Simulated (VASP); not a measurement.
ScF3, 4 atoms in the cell. Symmetry: Pm-3m, No. 221, cubic system. Conventional cell: a = 3.931 Å, b = 3.931 Å, c = 3.931 Å, α = 90.00°, β = 90.00°, γ = 90.00°. Sc (site symmetry m-3m) is surrounded by 6 F at 1.97 Å. Around F (site symmetry 4/mmm) lie 2 Sc at 1.97 Å.  The cell isn't the ideal one: volume scaled by 0.94.

```yaml
Program: VASP 6.6.1
Task: single point
Functional: PBEsol
Dispersion: D4
Potentials_or_basis: VASP PAW PBE potentials, release 64 (Sc_sv, F)
Cutoff: 520 eV
k_mesh: 7 × 7 × 7
Occupations: gaussian, width 0.01 eV
Spin: no spin polarisation
Hubbard_terms: Sc d U = 4.5 eV
Dipole_correction: no
Further_INCAR_settings: ALGO = Normal; EDIFF = 1e-06; NBANDS = 24
```

Potentials or basis: VASP PAW PBE potentials, release 64 (Sc_sv, F).

Command:

```bash
$ cat potpaw_PBE.64/Sc_sv/POTCAR potpaw_PBE.64/F/POTCAR > POTCAR
$ mpirun -np 1 vasp_std > vasp.out
```

Hardware: 1 thread of Intel(R) Xeon(R) 6975P-C (Granite Rapids), on a shared host.

Question: Estimate the wall time of this run.

Answer: Wall time 14 s on 1 thread of Intel(R) Xeon(R) 6975P-C (Granite Rapids), with other jobs on the host, peak memory 0.17 GiB. Counts: scf iterations 15, k points 20.
